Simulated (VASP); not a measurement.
A run of VASP 6.6.1:

File INCAR:

```
SYSTEM = SrBe13
PREC = Accurate ; ENCUT = 520
EDIFF = 1E-6 ; ISMEAR = 0
SIGMA = 0.1 ; LREAL = Auto
LASPH = .TRUE. ; NELM = 100
ALGO = Fast ; ISIF = 2
LWAVE = .FALSE. ; LCHARG = .TRUE.
GGA = PE ; LELF = .TRUE.
LVHAR = .TRUE. ; NBANDS = 56
```

File KPOINTS:

```
regular mesh
0
G
  4 4 4
  0 0 0
```

File POSCAR:

```
SrBe13
1.0
    0.0000000000      5.2092460000      5.2092460000
    5.2092460000      0.0000000000      5.2092460000
    5.2092460000      5.2092460000      0.0000000000
Sr Be
2 26
Direct
    0.7500000000      0.7500000000      0.7500000000
    0.2500000000      0.2500000000      0.2500000000
    0.0000000000      0.0000000000      0.0000000000
    0.5000000000      0.5000000000      0.5000000000
    0.7138010000      0.2861990000      0.9348660000
    0.4348660000      0.7861990000      0.2138010000
    0.2138010000      0.5651340000      0.4348660000
    0.4348660000      0.5651340000      0.7861990000
    0.5651340000      0.4348660000      0.2138010000
    0.5651340000      0.7861990000      0.4348660000
    0.2138010000      0.4348660000      0.7861990000
    0.9348660000      0.2861990000      0.0651340000
    0.0651340000      0.2861990000      0.7138010000
    0.2861990000      0.0651340000      0.9348660000
    0.0651340000      0.7138010000      0.9348660000
    0.2861990000      0.9348660000      0.7138010000
    0.9348660000      0.7138010000      0.2861990000
    0.7138010000      0.0651340000      0.2861990000
    0.7138010000      0.9348660000      0.0651340000
    0.2138010000      0.7861990000      0.5651340000
    0.7861990000      0.4348660000      0.5651340000
    0.7861990000      0.5651340000      0.2138010000
    0.4348660000      0.2138010000      0.5651340000
    0.5651340000      0.2138010000      0.7861990000
    0.7861990000      0.2138010000      0.4348660000
    0.9348660000      0.0651340000      0.7138010000
    0.2861990000      0.7138010000      0.0651340000
    0.0651340000      0.9348660000      0.2861990000
```

Potentials or basis: VASP PAW PBE potentials, release 64 (Sr_sv, Be).

The run is started by

```console
$ cat potpaw_PBE.64/Sr_sv/POTCAR potpaw_PBE.64/Be/POTCAR > POTCAR
$ mpirun -np 1 vasp_std > vasp.out
```

Hardware: 1 thread of Intel(R) Xeon(R) Platinum 8488C (Sapphire Rapids), on a shared host.

Estimate the wall time of this run.

Wall time 10 min on 1 thread of Intel(R) Xeon(R) Platinum 8488C (Sapphire Rapids) (shared host), peak memory 0.46 GiB. Counts: scf iterations 24, k points 8.
